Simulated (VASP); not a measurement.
# YF3 (Pnma) in VASP: single point with r2SCAN

Aim: the single point of YF3 with r2SCAN.

All numbers are computed with VASP 6.6.1; they aren't measurements. Logs are shortened: lines on timing, memory, paths and dates and some standing lists are left out, and cuts for length are marked.

### 1 The cell of the first run

The structure is orthorhombic, space group Pnma (No. 62). The conventional cell has a = 6.334 Å, b = 6.913 Å, c = 4.505 Å, α = 90.00°, β = 90.00°, γ = 90.00°. Within 3.0 Å of Y (site symmetry m) lie 9 F at 2.27 to 2.66 Å. Within 3.0 Å of F (site symmetry m) lie 3 Y at 2.27 to 2.66 Å and 10 F at 2.63 to 2.92 Å. Within 3.0 Å of F (site symmetry 1) lie 3 Y at 2.30 to 2.33 Å and 9 F at 2.54 to 2.92 Å.

### 2 Single point, r2SCAN (12.33 Å³/atom)

POSCAR

```
YF3
1.0
    6.3344482863      0.0000000000      0.0000000000
    0.0000000000      6.9126826345      0.0000000000
    0.0000000000      0.0000000000      4.5048830285
Y F
4 12
Direct
    0.3673637050      0.2500000000      0.0539440881
    0.1326362950      0.7500000000      0.5539440881
    0.8673637050      0.2500000000      0.4460559119
    0.6326362950      0.7500000000      0.9460559119
    0.5268256922      0.2500000000      0.6010540874
    0.9731743078      0.7500000000      0.1010540874
    0.0268256922      0.2500000000      0.8989459126
    0.4731743078      0.7500000000      0.3989459126
    0.1637502962      0.0633558560      0.3684801174
    0.3362497038      0.9366441440      0.8684801174
    0.6637502962      0.4366441440      0.1315198826
    0.8362497038      0.5633558560      0.6315198826
    0.8362497038      0.9366441440      0.6315198826
    0.6637502962      0.0633558560      0.1315198826
    0.3362497038      0.5633558560      0.8684801174
    0.1637502962      0.4366441440      0.3684801174
```

INCAR.step1

```
SYSTEM = YF3
PREC = Accurate ; ENCUT = 520
ISMEAR = 0 ; SIGMA = 0.02
LREAL = Auto ; LASPH = .TRUE.
NELM = 60 ; NBANDS = 78
GGA = PE ; ALGO = Normal
EDIFF = 1E-4 ; LWAVE = .TRUE.
LCHARG = .FALSE.
```

INCAR.step2

```
SYSTEM = YF3
PREC = Accurate ; ENCUT = 520
EDIFF = 1E-6 ; ISMEAR = 0
SIGMA = 0.02 ; LREAL = Auto
LASPH = .TRUE. ; NELM = 60
ALGO = Normal ; ISIF = 2
LWAVE = .FALSE. ; LCHARG = .FALSE.
METAGGA = R2SCAN ; LMIXTAU = .TRUE.
NBANDS = 78 ; ISTART = 1
```

KPOINTS

```
regular mesh
0
G
  4 4 6
  0 0 0
```

Potentials or basis: VASP PAW PBE potentials, release 64 (Y_sv, F).

Run with:

```sh
$ cat potpaw_PBE.64/Y_sv/POTCAR potpaw_PBE.64/F/POTCAR > POTCAR
$ cp INCAR.step1 INCAR
$ mpirun -np 1 vasp_std > vasp.out
$ cp INCAR.step2 INCAR
$ mpirun -np 1 vasp_std > vasp.out
```

OUTCAR:

```text
SYSTEM = YF3
   PREC = Accurate
   ENCUT = 520
   EDIFF = 1E-6
   ISMEAR = 0
   LREAL = Auto
   LASPH = .TRUE.
   NELM = 60
   ISIF = 2
   METAGGA = R2SCAN
   ISTART = 1

 ion  position               nearest neighbor table
   1  0.367  0.250  0.054-   7 2.27   5 2.28  11 2.30  14 2.30   9 2.31  16 2.31  15 2.33  10 2.33
                             5 2.66   3 3.63   3 3.63   4 3.87   4 3.87   3 4.19   3 4.19
   2  0.133  0.750  0.554-   8 2.27   6 2.28  12 2.30  13 2.30  10 2.31  15 2.31   9 2.33  16 2.33
                             6 2.66   4 3.63   4 3.63   3 3.87   3 3.87   4 4.19   4 4.19
   3  0.867  0.250  0.446-   5 2.27   7 2.28   9 2.30  16 2.30  14 2.31  11 2.31  12 2.33  13 2.33
                             7 2.66   1 3.63   1 3.63   2 3.87   2 3.87   1 4.19   1 4.19
   4  0.633  0.750  0.946-   6 2.27   8 2.28  10 2.30  15 2.30  13 2.31  12 2.31  14 2.33  11 2.33
                             8 2.66   2 3.63   2 3.63   1 3.87   1 3.87   2 4.19   2 4.19
   5  0.527  0.250  0.601-   3 2.27   1 2.28   1 2.66
   6  0.973  0.750  0.101-   4 2.27   2 2.28   2 2.66
   7  0.027  0.250  0.899-   1 2.27   3 2.28   3 2.66
   8  0.473  0.750  0.399-   2 2.27   4 2.28   4 2.66
   9  0.164  0.063  0.368-   3 2.30   1 2.31   2 2.33
  10  0.336  0.937  0.868-   4 2.30   2 2.31   1 2.33
  11  0.664  0.437  0.132-   1 2.30   3 2.31   4 2.33
  12  0.836  0.563  0.632-   2 2.30   4 2.31   3 2.33
  13  0.836  0.937  0.632-   2 2.30   4 2.31   3 2.33
  14  0.664  0.063  0.132-   1 2.30   3 2.31   4 2.33
  15  0.336  0.563  0.868-   4 2.30   2 2.31   1 2.33
  16  0.164  0.437  0.368-   3 2.30   1 2.31   2 2.33

  LATTYP: Found a simple orthorhombic cell.
 ALAT       =     4.5048830285
 B/A-ratio  =     1.4061293592
 C/A-ratio  =     1.5344865984

  Lattice vectors:

 A1 = (   0.0000000000,   0.0000000000,   4.5048830285)
 A2 = (   6.3344482863,   0.0000000000,   0.0000000000)
 A3 = (   0.0000000000,   6.9126826345,   0.0000000000)

Analysis of symmetry for initial positions (statically):
=====================================================================
 Subroutine PRICEL returns:
 Original cell was already a primitive cell.

 Routine SETGRP: Setting up the symmetry group for a
 simple orthorhombic supercell.

 Subroutine GETGRP returns: Found  8 space group operations
 (whereof  2 operations were pure point group operations)
 out of a pool of  8 trial point group operations.

The static configuration has the point symmetry S_2 .
 The point group associated with its full space group is D_2h.

Analysis of symmetry for dynamics (positions and initial velocities):
=====================================================================
 Subroutine PRICEL returns:
 Original cell was already a primitive cell.

 Routine SETGRP: Setting up the symmetry group for a
[... 147 lines left out ...]
   NUPDOWN=      -1.0000    fix difference up-down
   EMIN   =  10.00;   EMAX   =-10.00  energy-range for DOS
   EFERMI =   0.00;   METHOD = LEGACY
   ISMEAR =     0;   SIGMA  =   0.02  broadening in eV -4-tet -1-fermi 0-gaus
   EFERMI_NEDOS =   21; number of points for ismear=-14 and -15
   IALGO  =     38    algorithm
   IMIX   =      4    mixing-type and parameters
     AMIX     =   0.40;   BMIX     =  1.00
     AMIX_MAG =   1.60;   BMIX_MAG =  1.00
  volume/ion in A,a.u.               =      12.33        83.20
  Fermi-wavevector in a.u.,A,eV,Ry     =   1.417311  2.678330 27.330984  2.008771
  Thomas-Fermi vector in A             =   2.538554
   LORBIT       =      0    0 simple, 1 ext, 2 COOP (PROOUT), +10 PAW based schemes
   METAGGA = R2SCAN    functional components
   LHFCALC =     F    Hartree Fock is set to
   AEXX    =    0.0000 exact exchange contribution
   IVDW    =     0    specifies the selected vdW correction
   LEPSILON=     F    determine dielectric tensor
   LRPA    =     F    only Hartree local field effects (RPA)
 non-spin polarized calculation
 Gauss-broadening in eV      SIGMA  =   0.02
  energy-cutoff  :      520.00
  volume of cell :      197.26
 maximum number of plane-waves:      5336
 NGX is ok and might be reduce to    48
   NGX = 23   NGY = 25   NGZ = 17

 number of electron     128.0000065 magnetization

 Free energy of the ion-electron system (eV)
  ---------------------------------------------------
  ext. energy  EPLUGINS =         0.00000000
  ---------------------------------------------------
  free energy    TOTEN  =      -190.17104061 eV

  energy without entropy =     -190.17104061  energy(sigma->0) =     -190.17104061

 E-fermi :  -0.8902     XC(G=0): -11.0193

 val. band max:       -1.1311378664   @ k =   0.0000   0.0000   0.5000
 cond. band min:       7.3695376197   @ k =   0.0000   0.0000   0.0000
 fundamental gap:      8.5006754861
 Fermi energy:        -0.8902428749

 k-point     1 :       0.0000    0.0000    0.0000
  band No.  band energies     occupation
      1     -41.0088      2.00000
      2     -40.9824      2.00000
      3     -40.9605      2.00000
      4     -40.9530      2.00000
      5     -23.5154      2.00000
      6     -23.3948      2.00000
[... 1885 lines left out ...]
     75       8.8948      0.00000
     76       8.8948      0.00000

 [... further k-points ...]

 [bands above 76 left out]

------------------------ aborting loop because EDIFF is reached ----------------------------------------

  FORCE on cell =-STRESS in cart. coord.  units (eV):
  Direction    XX          YY          ZZ          XY          YZ          ZX
  --------------------------------------------------------------------------------------
  -------------------------------------------------------------------------------------
  Total       -3.0838431     -3.2853128     -3.3508715      0.0000000      0.0000000     -0.0000000
  in kB      -25.0474735    -26.6838428    -27.2163215      0.0000000      0.0000000     -0.0000000
  external PRESSURE =     -26.3158793 kB  Pullay stress =       0.0000000 kB

 VOLUME and BASIS-vectors are now :
 -----------------------------------------------------------------------------
  energy-cutoff  :      520.00
  volume of cell :      197.26
      direct lattice vectors                 reciprocal lattice vectors
     6.334448286  0.000000000  0.000000000     0.157866945  0.000000000  0.000000000
     0.000000000  6.912682635  0.000000000     0.000000000  0.144661639  0.000000000
     0.000000000  0.000000000  4.504883029     0.000000000  0.000000000  0.221981346

 POSITION                                       TOTAL-FORCE (eV/Angst)
 -----------------------------------------------------------------------------------
      2.32705      1.72817      0.24301         0.001772     -0.000000      0.002549
      0.84018      5.18451      2.49545        -0.001772     -0.000000      0.002549
      5.49427      1.72817      2.00943         0.001772     -0.000000     -0.002549
      4.00740      5.18451      4.26187        -0.001772     -0.000000     -0.002549
      3.33715      1.72817      2.70768        -0.006348     -0.000000     -0.006818
      6.16452      5.18451      0.45524         0.006348     -0.000000     -0.006818
[... 8 lines left out ...]
      2.12996      3.89430      3.91240        -0.001311     -0.003004     -0.001169
      1.03727      3.01838      1.65996         0.001311      0.003004     -0.001169
 -----------------------------------------------------------------------------------
    total drift:                                0.000000      0.000000      0.000000

  FREE ENERGIE OF THE ION-ELECTRON SYSTEM (eV)
  ---------------------------------------------------
  free  energy   TOTEN  =      -190.1710406072 eV

  energy  without entropy=     -190.1710406072  energy(sigma->0) =     -190.17104061
```

OUTCAR.step1:

```text
SYSTEM = YF3
   PREC = Accurate
   ENCUT = 520
   ISMEAR = 0
   LREAL = Auto
   LASPH = .TRUE.
   NELM = 60
   GGA = PE
[... 2173 lines left out ...]
      6.16452      5.18451      0.45524         0.007907      0.000000      0.012562
[... 8 lines left out ...]
      2.12996      3.89430      3.91240        -0.011899     -0.010854     -0.004729
      1.03727      3.01838      1.65996         0.011899      0.010854     -0.004729
 -----------------------------------------------------------------------------------
    total drift:                                0.000000      0.000000      0.000000

  FREE ENERGIE OF THE ION-ELECTRON SYSTEM (eV)
  ---------------------------------------------------
  free  energy   TOTEN  =      -113.4605425963 eV

  energy  without entropy=     -113.4605425963  energy(sigma->0) =     -113.46054260
```

OSZICAR.step1:

```text
N       E                     dE             d eps       ncg     rms          rms(c)
DAV:   1     0.104557649044E+04    0.10456E+04   -0.73405E+04  5672   0.168E+03
DAV:   2    -0.473975465963E+02   -0.10930E+04   -0.10598E+04  6690   0.436E+02
DAV:   3    -0.121345475704E+03   -0.73948E+02   -0.73668E+02  6736   0.109E+02
DAV:   4    -0.126745041957E+03   -0.53996E+01   -0.53937E+01  9360   0.188E+01
DAV:   5    -0.126819502944E+03   -0.74461E-01   -0.74446E-01  6762   0.285E+00    0.558E+01
DAV:   6    -0.113680595591E+03    0.13139E+02   -0.53212E+01  6250   0.281E+01    0.494E+01
DAV:   7    -0.113522116064E+03    0.15848E+00   -0.53559E+00  8448   0.716E+00    0.332E+01
DAV:   8    -0.113511923271E+03    0.10193E-01   -0.12807E+00  6376   0.526E+00    0.465E+00
DAV:   9    -0.113458348556E+03    0.53575E-01   -0.49605E-01  6696   0.288E+00    0.110E+00
DAV:  10    -0.113459943339E+03   -0.15948E-02   -0.40168E-02  6812   0.918E-01    0.259E-01
DAV:  11    -0.113460285585E+03   -0.34225E-03   -0.36589E-03  7208   0.281E-01    0.260E-01
DAV:  12    -0.113460658747E+03   -0.37316E-03   -0.19526E-03  6230   0.256E-01    0.102E-01
DAV:  13    -0.113460550929E+03    0.10782E-03   -0.41824E-04  4760   0.143E-01    0.649E-02
DAV:  14    -0.113460542596E+03    0.83329E-05   -0.31524E-04  4536   0.860E-02
   1 F= -.11346054E+03 E0= -.11346054E+03  d E =-.927904E-38
```

Wall time 33 min (1 thread of Oxide Virtual Turin-like, shared host); peak memory 0.5 GiB.

What came out:

```yaml
Free_energy: -190.1710 eV
Pressure: -2.6 GPa
Largest_force: 0.009 eV/Å
Band_gap_on_the_k_mesh: 8.50 eV (least direct gap 8.52 eV)
```

Forces on the atoms (eV/Å):
```
Y    0.002  0.000  0.003
Y   -0.002  0.000  0.003
Y    0.002  0.000 -0.003
Y   -0.002  0.000 -0.003
F   -0.006  0.000 -0.007
F    0.006  0.000 -0.007
F   -0.006  0.000  0.007
F    0.006  0.000  0.007
F    0.001 -0.003 -0.001
F   -0.001  0.003 -0.001
F    0.001  0.003  0.001
F   -0.001 -0.003  0.001
F   -0.001  0.003  0.001
F    0.001 -0.003  0.001
F   -0.001 -0.003 -0.001
F    0.001  0.003 -0.001
```

Stress tensor (GPa, compression positive):
```
-2.50  0.00  0.00
 0.00 -2.67  0.00
 0.00  0.00 -2.72
```

Caveat: the PAW data sets were made with another functional, which shifts forces and pressure a little. A k mesh can miss the band edges.
